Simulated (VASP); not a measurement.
# SrMg (Pm-3m) in VASP: a series of runs

The runs below take SrMg through single point, with PBEsol+D3(BJ).

All numbers are computed with VASP 6.6.1; they aren't measurements. Logs are shortened: lines on timing, memory, paths and dates and some standing lists are left out, and cuts for length are marked.

## 1. The structure

It takes space group Pm-3m (No. 221, cubic). The conventional cell has a = 4.245 Å, b = 4.245 Å, c = 4.245 Å, α = 90.00°, β = 90.00°, γ = 90.00°. Sr (site symmetry m-3m) has 8 Mg at 3.68 Å as nearest neighbours. Mg (site symmetry m-3m) is surrounded by 8 Sr at 3.68 Å.

The cell comes from a database or a generator and needn't be the stable form of this composition.

## 2. Single point, PBEsol+D3(BJ)

The input, INCAR:

```
PREC = Accurate ; ENCUT = 520
EDIFF = 1E-7 ; ISMEAR = -1
SIGMA = 0.1 ; LREAL = F
LASPH = T ; NELM = 80
ALGO = Normal ; ISIF = 2
LWAVE = F ; LCHARG = F
GGA = PS ; IVDW = 12
NBANDS = 13
```

The input, KPOINTS:

```
regular mesh
0
Gamma
  7 7 7
```

The input, POSCAR:

```
SrMg
1.0
    4.2454600867      0.0000000000      0.0000000000
    0.0000000000      4.2454600867      0.0000000000
    0.0000000000      0.0000000000      4.2454600867
Sr Mg
1 1
Direct
    0.5000000000      0.5000000000      0.5000000000
    0.0000000000      0.0000000000      0.0000000000
```

Potentials or basis: VASP PAW PBE potentials, release 64 (Sr_sv, Mg).

Command:

```bash
$ cat potpaw_PBE.64/Sr_sv/POTCAR potpaw_PBE.64/Mg/POTCAR > POTCAR
$ mpirun -np 1 vasp_std > vasp.out
```

OUTCAR:

```text
PREC = Accurate
   ENCUT = 520
   EDIFF = 1E-7
   ISMEAR = -1
   LREAL = F
   LASPH = T
   NELM = 80
   ISIF = 2
   GGA = PS
   IVDW = 12
 IVDW          = 12

 ion  position               nearest neighbor table
   1  0.500  0.500  0.500-   2 3.68   2 3.68   2 3.68   2 3.68   2 3.68   2 3.68   2 3.68   2 3.68

   2  0.000  0.000  0.000-   1 3.68   1 3.68   1 3.68   1 3.68   1 3.68   1 3.68   1 3.68   1 3.68

  LATTYP: Found a simple cubic cell.
 ALAT       =     4.2454600867

  Lattice vectors:

 A1 = (   4.2454600867,   0.0000000000,   0.0000000000)
 A2 = (   0.0000000000,   4.2454600867,   0.0000000000)
 A3 = (   0.0000000000,   0.0000000000,   4.2454600867)

Analysis of symmetry for initial positions (statically):
=====================================================================
 Subroutine PRICEL returns:
 Original cell was already a primitive cell.

 Routine SETGRP: Setting up the symmetry group for a
 simple cubic supercell.

 Subroutine GETGRP returns: Found 48 space group operations
 (whereof 48 operations were pure point group operations)
 out of a pool of 48 trial point group operations.

The static configuration has the point symmetry O_h .

Analysis of symmetry for dynamics (positions and initial velocities):
=====================================================================
 Subroutine PRICEL returns:
 Original cell was already a primitive cell.

 Routine SETGRP: Setting up the symmetry group for a
 simple cubic supercell.

 Subroutine GETGRP returns: Found 48 space group operations
 (whereof 48 operations were pure point group operations)
 out of a pool of 48 trial point group operations.

The dynamic configuration has the point symmetry O_h .

 Subroutine INISYM returns: Found 48 space group operations
 (whereof 48 operations are pure point group operations),
 and found     1 'primitive' translations

----------------------------------------------------------------------------------------

                                     Primitive cell

  volume of cell :      76.5199

  direct lattice vectors                    reciprocal lattice vectors
     4.245460087  0.000000000  0.000000000     0.235545731  0.000000000  0.000000000
     0.000000000  4.245460087  0.000000000     0.000000000  0.235545731  0.000000000
     0.000000000  0.000000000  4.245460087     0.000000000  0.000000000  0.235545731

  length of vectors
     4.245460087  4.245460087  4.245460087     0.235545731  0.235545731  0.235545731

  position of ions in fractional coordinates (direct lattice)
     0.500000000  0.500000000  0.500000000
     0.000000000  0.000000000  0.000000000

  ion indices of the primitive-cell ions
   primitive index   ion index
                 1           1
                 2           2

----------------------------------------------------------------------------------------

 KPOINTS: regular mesh

Automatic generation of k-mesh.
 Grid dimensions read from file:
 generate k-points for:    7    7    7

 Generating k-lattice:

  Cartesian coordinates                     Fractional coordinates (reciprocal lattice)
     0.033649390  0.000000000  0.000000000     0.142857143  0.000000000  0.000000000
     0.000000000  0.033649390  0.000000000     0.000000000  0.142857143  0.000000000
     0.000000000  0.000000000  0.033649390     0.000000000  0.000000000  0.142857143

  Length of vectors
     0.033649390  0.033649390  0.033649390

  Shift w.r.t. Gamma in fractional coordinates (k-lattice)
     0.000000000  0.000000000  0.000000000

 Subroutine IBZKPT returns following result:
 ===========================================

 Found     20 irreducible k-points:

 Following reciprocal coordinates:
            Coordinates               Weight
  0.000000  0.000000  0.000000      1.000000
  0.142857  0.000000  0.000000      6.000000
  0.285714  0.000000  0.000000      6.000000
  0.428571  0.000000  0.000000      6.000000
  0.142857  0.142857  0.000000     12.000000
  0.285714  0.142857  0.000000     24.000000
[... 12 lines left out ...]
  0.428571  0.428571  0.285714     24.000000
  0.428571  0.428571  0.428571      8.000000
   k-points           NKPTS =     20   k-points in BZ     NKDIM =     20   number of bands    NBANDS=     13
   number of dos      NEDOS =    301   number of ions     NIONS =      2
   total plane-waves  NPLWV =  32768
   dimension x,y,z NGX =    32 NGY =   32 NGZ =   32
   dimension x,y,z NGXF=    64 NGYF=   64 NGZF=   64
   ions per type =               1   1
   NGX,Y,Z   is equivalent  to a cutoff of  12.53, 12.53, 12.53 a.u.
   NGXF,Y,Z  is equivalent  to a cutoff of  25.06, 25.06, 25.06 a.u.
 SYSTEM =  unknown system
   PREC   = accura    normal or accurate (medium, high low for compatibility)
   ISTART =      0    job   : 0-new  1-cont  2-samecut
   ICHARG =      2    charge: 1-file 2-atom 10-const
   ISPIN  =      1    spin polarized calculation?
   LNONCOLLINEAR =      F non collinear calculations
   LSORBIT =      F    spin-orbit coupling
   LASPH  =      T    aspherical Exc in radial PAW
   ENCUT  =  520.0 eV  38.22 Ry    6.18 a.u.   7.89  7.89  7.89*2*pi/ulx,y,z
   NELM   =     80;   NELMIN=  2; NELMDL= -5     # of ELM steps
   EDIFF  = 0.1E-06   stopping-criterion for ELM
   LREAL  =      F    real-space projection
   EDIFFG = 0.1E-05   stopping-criterion for IOM
   NSW    =      0    number of steps for IOM
   IBRION =     -1    ionic relax: 0-MD 1-quasi-New 2-CG
   NFREE  =      0    steps in history (QN), initial steepest desc. (CG)
   ISIF   =      2    stress and relaxation
   ISYM   =      2    0-nonsym 1-usesym 2-fastsym
   POTIM  = 0.5000    time-step for ionic-motion
   TEBEG  =    0.0;   TEEND  =   0.0 temperature during run
   PSTRESS=    0.0 pullay stress
   NELECT =      12.0000    total number of electrons
   NUPDOWN=      -1.0000    fix difference up-down
   EMIN   =  10.00;   EMAX   =-10.00  energy-range for DOS
   EFERMI =   0.00;   METHOD = LEGACY
   ISMEAR =    -1;   SIGMA  =   0.10  broadening in eV -4-tet -1-fermi 0-gaus
   EFERMI_NEDOS =   21; number of points for ismear=-14 and -15
   IALGO  =     38    algorithm
   IMIX   =      4    mixing-type and parameters
     AMIX     =   0.40;   BMIX     =  1.00
     AMIX_MAG =   1.60;   BMIX_MAG =  1.00
  volume/ion in A,a.u.               =      38.26       258.19
  Fermi-wavevector in a.u.,A,eV,Ry     =   0.882830  1.668307 10.604232  0.779389
  Thomas-Fermi vector in A             =   2.003514
   LORBIT       =      0    0 simple, 1 ext, 2 COOP (PROOUT), +10 PAW based schemes
   GGA     = PS    functional components
   LHFCALC =     F    Hartree Fock is set to
   AEXX    =    0.0000 exact exchange contribution
   IVDW    =    12    specifies the selected vdW correction
   LEPSILON=     F    determine dielectric tensor
   LRPA    =     F    only Hartree local field effects (RPA)
 non-spin polarized calculation
  energy-cutoff  :      520.00
  volume of cell :       76.52
 maximum number of plane-waves:      2103
 NGX is ok and might be reduce to    32
   NGX = 15   NGY = 15   NGZ = 15

 number of electron      12.0000000 magnetization

 Free energy of the ion-electron system (eV)
  ---------------------------------------------------
  ext. energy  EPLUGINS =         0.00000000
  ---------------------------------------------------
  free energy    TOTEN  =        -3.68053151 eV

  energy without entropy =       -3.62009836  energy(sigma->0) =       -3.65031493

 E-fermi :   1.5843     XC(G=0):  -7.8716

 val. band max:        1.5222325133   @ k =   0.4286   0.4286   0.1429
 cond. band min:       1.5859031422   @ k =   0.4286   0.4286   0.0000
 fundamental gap:      0.0636706289
 Fermi energy:         1.5843461627

 k-point     1 :       0.0000    0.0000    0.0000
  band No.  band energies     occupation
      1     -34.3673      2.00000
      2     -16.3372      2.00000
      3     -16.3372      2.00000
      4     -16.3372      2.00000
      5      -3.0538      2.00000
      6       2.5102      0.00019
      7       2.5102      0.00019
      8       5.1541      0.00000
      9       5.1541      0.00000
     10       5.1541      0.00000
     11       6.0132      0.00000
     12       6.0132      0.00000
     13       6.0132      0.00000

 k-point     2 :       0.1429    0.0000    0.0000
  band No.  band energies     occupation
      1     -34.3663      2.00000
      2     -16.3607      2.00000
      3     -16.3352      2.00000
      4     -16.3352      2.00000
      5      -2.8537      2.00000
      6       2.1836      0.00498
      7       2.6259      0.00006
      8       4.6982      0.00000
      9       4.6982      0.00000
     10       4.9201      0.00000
     11       6.0668      0.00000
     12       6.5348      0.00000
     13       6.5348      0.00000

 k-point     3 :       0.2857    0.0000    0.0000
  band No.  band energies     occupation
      1     -34.3640      2.00000
      2     -16.4129      2.00000
      3     -16.3306      2.00000
      4     -16.3306      2.00000
      5      -2.2771      2.00000
      6       1.1208      1.98079
      7       2.9335      0.00000
      8       4.1412      0.00000
      9       4.1412      0.00000
     10       5.3964      0.00000
     11       6.1950      0.00000
     12       7.3434      0.00000
     13       7.3434      0.00000
[... 241 lines left out ...]
 k-point    19 :       0.4286    0.4286    0.2857
  band No.  band energies     occupation
      1     -34.3541      2.00000
      2     -16.4294      2.00000
      3     -16.4288      2.00000
      4     -16.3862      2.00000
      5       0.0151      2.00000
      6       1.3447      1.83306
      7       1.3755      1.77954
      8       3.1798      0.00000
      9       3.8007      0.00000
     10       4.4843      0.00000
     11       4.5795      0.00000
     12       7.3704      0.00000
     13       7.4811      0.00000

 k-point    20 :       0.4286    0.4286    0.4286
  band No.  band energies     occupation
      1     -34.3523      2.00000
      2     -16.4246      2.00000
      3     -16.4238      2.00000
      4     -16.4238      2.00000
      5       0.5909      1.99990
      6       1.2560      1.92772
      7       1.2560      1.92772
      8       2.7656      0.00001
      9       4.1089      0.00000
     10       4.4386      0.00000
     11       4.4386      0.00000
     12       7.5011      0.00000
     13       7.5011      0.00000

------------------------ aborting loop because EDIFF is reached ----------------------------------------

 Edisp (eV)   -0.46861

 E8    (eV) :    -0.3390

  FORCE on cell =-STRESS in cart. coord.  units (eV):
  Direction    XX          YY          ZZ          XY          YZ          ZX
  --------------------------------------------------------------------------------------
  -------------------------------------------------------------------------------------
  Total      -1.15452    -1.15452    -1.15452     0.00000    -0.00000    -0.00000
  in kB     -24.17345   -24.17345   -24.17345     0.00000    -0.00000    -0.00000
  external pressure =      -24.17 kB  Pullay stress =        0.00 kB

 VOLUME and BASIS-vectors are now :
 -----------------------------------------------------------------------------
  energy-cutoff  :      520.00
  volume of cell :       76.52
      direct lattice vectors                 reciprocal lattice vectors
     4.245460087  0.000000000  0.000000000     0.235545731  0.000000000  0.000000000
     0.000000000  4.245460087  0.000000000     0.000000000  0.235545731  0.000000000
     0.000000000  0.000000000  4.245460087     0.000000000  0.000000000  0.235545731

 POSITION                                       TOTAL-FORCE (eV/Angst)
 -----------------------------------------------------------------------------------
      2.12273      2.12273      2.12273         0.000000      0.000000      0.000000
      0.00000      0.00000      0.00000         0.000000      0.000000      0.000000
 -----------------------------------------------------------------------------------
    total drift:                                0.000000     -0.000000     -0.000000

  FREE ENERGIE OF THE ION-ELECTRON SYSTEM (eV)
  ---------------------------------------------------
  free  energy   TOTEN  =        -4.1491399952 eV

  energy  without entropy=       -4.0887068387  energy(sigma->0) =       -4.11892342
```

It took 7.4 s on 1 thread of Intel Xeon 6975P-C (Granite Rapids), shared host; peak memory 0.18 GiB.

What came out:

```
Free energy                : -4.1491 eV
Pressure                   : -2.4 GPa
Band gap on the k mesh     : none (metal or under the smearing width)
Dispersion energy per atom : -0.234 eV
```

Levels at points of the mesh, in eV from the Fermi level:
```csv
k point,band 4,band 5,band 6,band 7,band 8,band 9
"(0.00, 0.00, 0.00)",-17.92,-4.64,0.93,0.93,3.57,3.57
```

Caveat: three body term missing; the PAW data sets were made with another functional, which shifts forces and pressure a little; pairwise dispersion overbinds metals, which lowers pressure and volume.

[end of part 1 of 2]
